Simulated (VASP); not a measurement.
# MnIr3 (P6_3/mmc) in VASP: notebook

MnIr3 is run at these levels: PBEsol, LDA; tasks: single point.

Program: VASP 6.6.1. These are calculated values, not measurements. Logs are shortened: lines on timing, memory, paths and dates and some standing lists are left out, and cuts for length are marked.

### 1 The cell of the first run

Symmetry: P6_3/mmc, No. 194, hexagonal system. The conventional cell has a = 5.471 Å, b = 5.471 Å, c = 4.329 Å, α = 90.00°, β = 90.00°, γ = 120.00°. Mn (site symmetry -6m2) has 12 Ir at 2.67 to 2.74 Å within 3.5 Å. Within 3.5 Å of Ir (site symmetry mm2) lie 4 Mn at 2.67 to 2.74 Å and 8 Ir at 2.69 to 2.76 Å.

### 2 Single point, PBEsol, collinear spin, ferrimagnetic start

File INCAR:

```
SYSTEM = MnIr3
PREC = Accurate ; ENCUT = 520
EDIFF = 1E-6 ; ISMEAR = 0
SIGMA = 0.1 ; LREAL = .FALSE.
LASPH = .TRUE. ; NELM = 150
ALGO = Fast ; ISIF = 2
LWAVE = .FALSE. ; LCHARG = .FALSE.
ISPIN = 2 ; MAGMOM = 4 4 -1 -1 -1 -1 -1 -1
LORBIT = 11 ; LMAXMIX = 4
GGA = PS ; NBANDS = 54
```

File KPOINTS:

```
Automatic mesh
0
G
  6 6 4
  0 0 0
```

File POSCAR:

```
MnIr3
1.0
    5.4707855259      0.0000000000      0.0000000000
   -2.7353927630      4.7378392441      0.0000000000
    0.0000000000      0.0000000000      4.3290831800
Mn Ir
2 6
Direct
    0.3333333300      0.6666666700      0.7500000000
    0.6666666700      0.3333333300      0.2500000000
    0.1681732200      0.3363464400      0.2500000000
    0.6636535600      0.8318267800      0.2500000000
    0.1681732200      0.8318267800      0.2500000000
    0.8318267800      0.6636535600      0.7500000000
    0.3363464400      0.1681732200      0.7500000000
    0.8318267800      0.1681732200      0.7500000000
```

Potentials or basis: VASP PAW PBE potentials, release 64 (Mn_pv, Ir).

The run is started by

```
$ cat potpaw_PBE.64/Mn_pv/POTCAR potpaw_PBE.64/Ir/POTCAR > POTCAR
$ mpirun -np 1 vasp_std > vasp.out
```

OUTCAR:

```text
SYSTEM = MnIr3
   PREC = Accurate
   ENCUT = 520
   EDIFF = 1E-6
   ISMEAR = 0
   LREAL = .FALSE.
   LASPH = .TRUE.
   NELM = 150
   ISIF = 2
   ISPIN = 2
   LORBIT = 11
   GGA = PS

 ion  position               nearest neighbor table
   1  0.333  0.667  0.750-   5 2.67   5 2.67   4 2.67   4 2.67   3 2.67   3 2.67   6 2.74   7 2.74
                             8 2.74   8 2.74   6 2.74   7 2.74
   2  0.667  0.333  0.250-   8 2.67   8 2.67   7 2.67   7 2.67   6 2.67   6 2.67   3 2.74   4 2.74
                             5 2.74   5 2.74   3 2.74   4 2.74
   3  0.168  0.336  0.250-   1 2.67   1 2.67   8 2.69   8 2.69   7 2.69   7 2.69   4 2.71   5 2.71
                             2 2.74   2 2.74   4 2.76   5 2.76
   4  0.664  0.832  0.250-   1 2.67   1 2.67   8 2.69   8 2.69   6 2.69   6 2.69   3 2.71   5 2.71
                             2 2.74   2 2.74   3 2.76   5 2.76
   5  0.168  0.832  0.250-   1 2.67   1 2.67   6 2.69   6 2.69   7 2.69   7 2.69   4 2.71   3 2.71
                             2 2.74   2 2.74   4 2.76   3 2.76
   6  0.832  0.664  0.750-   2 2.67   2 2.67   5 2.69   5 2.69   4 2.69   4 2.69   7 2.71   8 2.71
                             1 2.74   1 2.74   7 2.76   8 2.76
   7  0.336  0.168  0.750-   2 2.67   2 2.67   5 2.69   5 2.69   3 2.69   3 2.69   6 2.71   8 2.71
                             1 2.74   1 2.74   6 2.76   8 2.76
   8  0.832  0.168  0.750-   2 2.67   2 2.67   3 2.69   3 2.69   4 2.69   4 2.69   7 2.71   6 2.71
                             1 2.74   1 2.74   7 2.76   6 2.76

  LATTYP: Found a hexagonal cell.
 ALAT       =     5.4707855259
 C/A-ratio  =     0.7913092479

  Lattice vectors:

 A1 = (   5.4707855259,   0.0000000000,   0.0000000000)
 A2 = (  -2.7353927630,   4.7378392441,   0.0000000000)
 A3 = (   0.0000000000,   0.0000000000,   4.3290831800)

Analysis of symmetry for initial positions (statically):
=====================================================================
 Subroutine PRICEL returns:
 Original cell was already a primitive cell.

 Routine SETGRP: Setting up the symmetry group for a
 hexagonal supercell.

 Subroutine GETGRP returns: Found 24 space group operations
 (whereof 12 operations were pure point group operations)
 out of a pool of 24 trial point group operations.

The static configuration has the point symmetry D_3d.
 The point group associated with its full space group is D_6h.

Analysis of symmetry for dynamics (positions and initial velocities):
=====================================================================
 Subroutine PRICEL returns:
 Original cell was already a primitive cell.

 Routine SETGRP: Setting up the symmetry group for a
 hexagonal supercell.

 Subroutine GETGRP returns: Found 24 space group operations
 (whereof 12 operations were pure point group operations)
 out of a pool of 24 trial point group operations.

The dynamic configuration has the point symmetry D_3d.
 The point group associated with its full space group is D_6h.

[... 174 lines left out ...]
 cond. band min:       9.4927424378   @ k =   0.1667   0.0000   0.0000
 fundamental gap:      0.0027774800
 Fermi energy:         9.4907895772

 spin component 1

 k-point     1 :       0.0000    0.0000    0.0000
  band No.  band energies     occupation
      1     -39.8751      1.00000
      2     -39.8751      1.00000
      3     -39.8734      1.00000
      4     -39.8734      1.00000
      5     -39.8215      1.00000
      6     -39.8199      1.00000
[... 1144 lines left out ...]
     51      10.5759      0.00000
     52      10.5759      0.00000
 Fermi energy:         9.4907895772

 spin component 2

 k-point     1 :       0.0000    0.0000    0.0000
  band No.  band energies     occupation
      1     -37.4747      1.00000
      2     -37.4727      1.00000
      3     -37.4303      1.00000
      4     -37.4303      1.00000
      5     -37.4282      1.00000
      6     -37.4282      1.00000
[... 1144 lines left out ...]
     51      11.1274      0.00000
     52      11.1274      0.00000
 [bands above 52 left out]

------------------------ aborting loop because EDIFF is reached ----------------------------------------

  FORCE on cell =-STRESS in cart. coord.  units (eV):
  Direction    XX          YY          ZZ          XY          YZ          ZX
  --------------------------------------------------------------------------------------
  -------------------------------------------------------------------------------------
  Total      -10.3934447    -10.3934447     -8.1243018      0.0000000     -0.0000000      0.0000000
  in kB     -148.4035032   -148.4035032   -116.0033928      0.0000000     -0.0000000      0.0000000
  external PRESSURE =    -137.6034664 kB  Pullay stress =       0.0000000 kB

 VOLUME and BASIS-vectors are now :
 -----------------------------------------------------------------------------
  energy-cutoff  :      520.00
  volume of cell :      112.21
      direct lattice vectors                 reciprocal lattice vectors
     5.470785526  0.000000000  0.000000000     0.182789107  0.105533340  0.000000000
    -2.735392763  4.737839244  0.000000000     0.000000000  0.211066680  0.000000000
     0.000000000  0.000000000  4.329083180     0.000000000  0.000000000  0.230995793

 POSITION                                       TOTAL-FORCE (eV/Angst)
 -----------------------------------------------------------------------------------
     -0.00000      3.15856      3.24681        -0.000000     -0.000000     -0.000000
      2.73539      1.57928      1.08227        -0.000000     -0.000000     -0.000000
     -0.00000      1.59356      1.08227        -0.000000      0.246479      0.000000
      1.35533      3.94106      1.08227        -0.213457     -0.123239     -0.000000
     -1.35533      3.94106      1.08227         0.213457     -0.123239      0.000000
      2.73539      3.14428      3.24681         0.000000     -0.246479      0.000000
      1.38006      0.79678      3.24681         0.213457      0.123239     -0.000000
      4.09073      0.79678      3.24681        -0.213457      0.123239     -0.000000
 -----------------------------------------------------------------------------------
    total drift:                               -0.000006      0.000004      0.000001

  FREE ENERGIE OF THE ION-ELECTRON SYSTEM (eV)
  ---------------------------------------------------
  free  energy   TOTEN  =       -79.2721485037 eV

  energy  without entropy=      -79.2298181214  energy(sigma->0) =      -79.25098331

 total charge

# of ion       s       p       d       tot
------------------------------------------
    1        0.324   6.323   5.021  11.667
    2        0.324   6.323   5.021  11.667
    3        0.680   0.716   6.932   8.328
    4        0.680   0.716   6.932   8.328
    5        0.680   0.716   6.932   8.328
    6        0.680   0.716   6.932   8.328
    7        0.680   0.716   6.932   8.328
    8        0.680   0.716   6.932   8.328
--------------------------------------------------
tot          4.729  16.942  51.632  73.303

 magnetization (x)

# of ion       s       p       d       tot
------------------------------------------
    1        0.012   0.020   2.233   2.265
    2        0.012   0.020   2.233   2.265
    3       -0.014  -0.029  -0.129  -0.172
    4       -0.014  -0.029  -0.129  -0.172
    5       -0.014  -0.029  -0.129  -0.172
    6       -0.014  -0.029  -0.129  -0.172
    7       -0.014  -0.029  -0.129  -0.172
    8       -0.014  -0.029  -0.129  -0.172
--------------------------------------------------
tot         -0.063  -0.134   3.691   3.494
```

Wall time 6.9 min (1 thread of AMD EPYC 7R43 (Zen 3), shared host); peak memory 0.35 GiB.

Results:

* Free energy: -79.2721 eV
* Pressure: -13.8 GPa
* Largest force: 0.246 eV/Å
* Net moment: 3.58 μB per cell
* Site moments: Mn +2.27; Ir -0.17 μB
* Valence electrons inside the program's atomic spheres: Mn 11.67; Ir 8.33

Forces on the atoms (eV/Å):
```
Mn   0.000  0.000  0.000
Mn   0.000  0.000  0.000
Ir   0.000  0.246  0.000
Ir  -0.213 -0.123  0.000
Ir   0.213 -0.123  0.000
Ir   0.000 -0.246  0.000
Ir   0.213  0.123  0.000
Ir  -0.213  0.123  0.000
```

Stress tensor (GPa, compression positive):
```
-14.84   0.00   0.00
  0.00 -14.84   0.00
  0.00   0.00 -11.60
```

Caveat: the k points lie up to 0.36 Å⁻¹ apart; the PAW data sets were made with another functional, which shifts forces and pressure a little; spin-orbit coupling is left out, which moves the levels of the heavy elements.

(Part 1 of 2 ends here.)
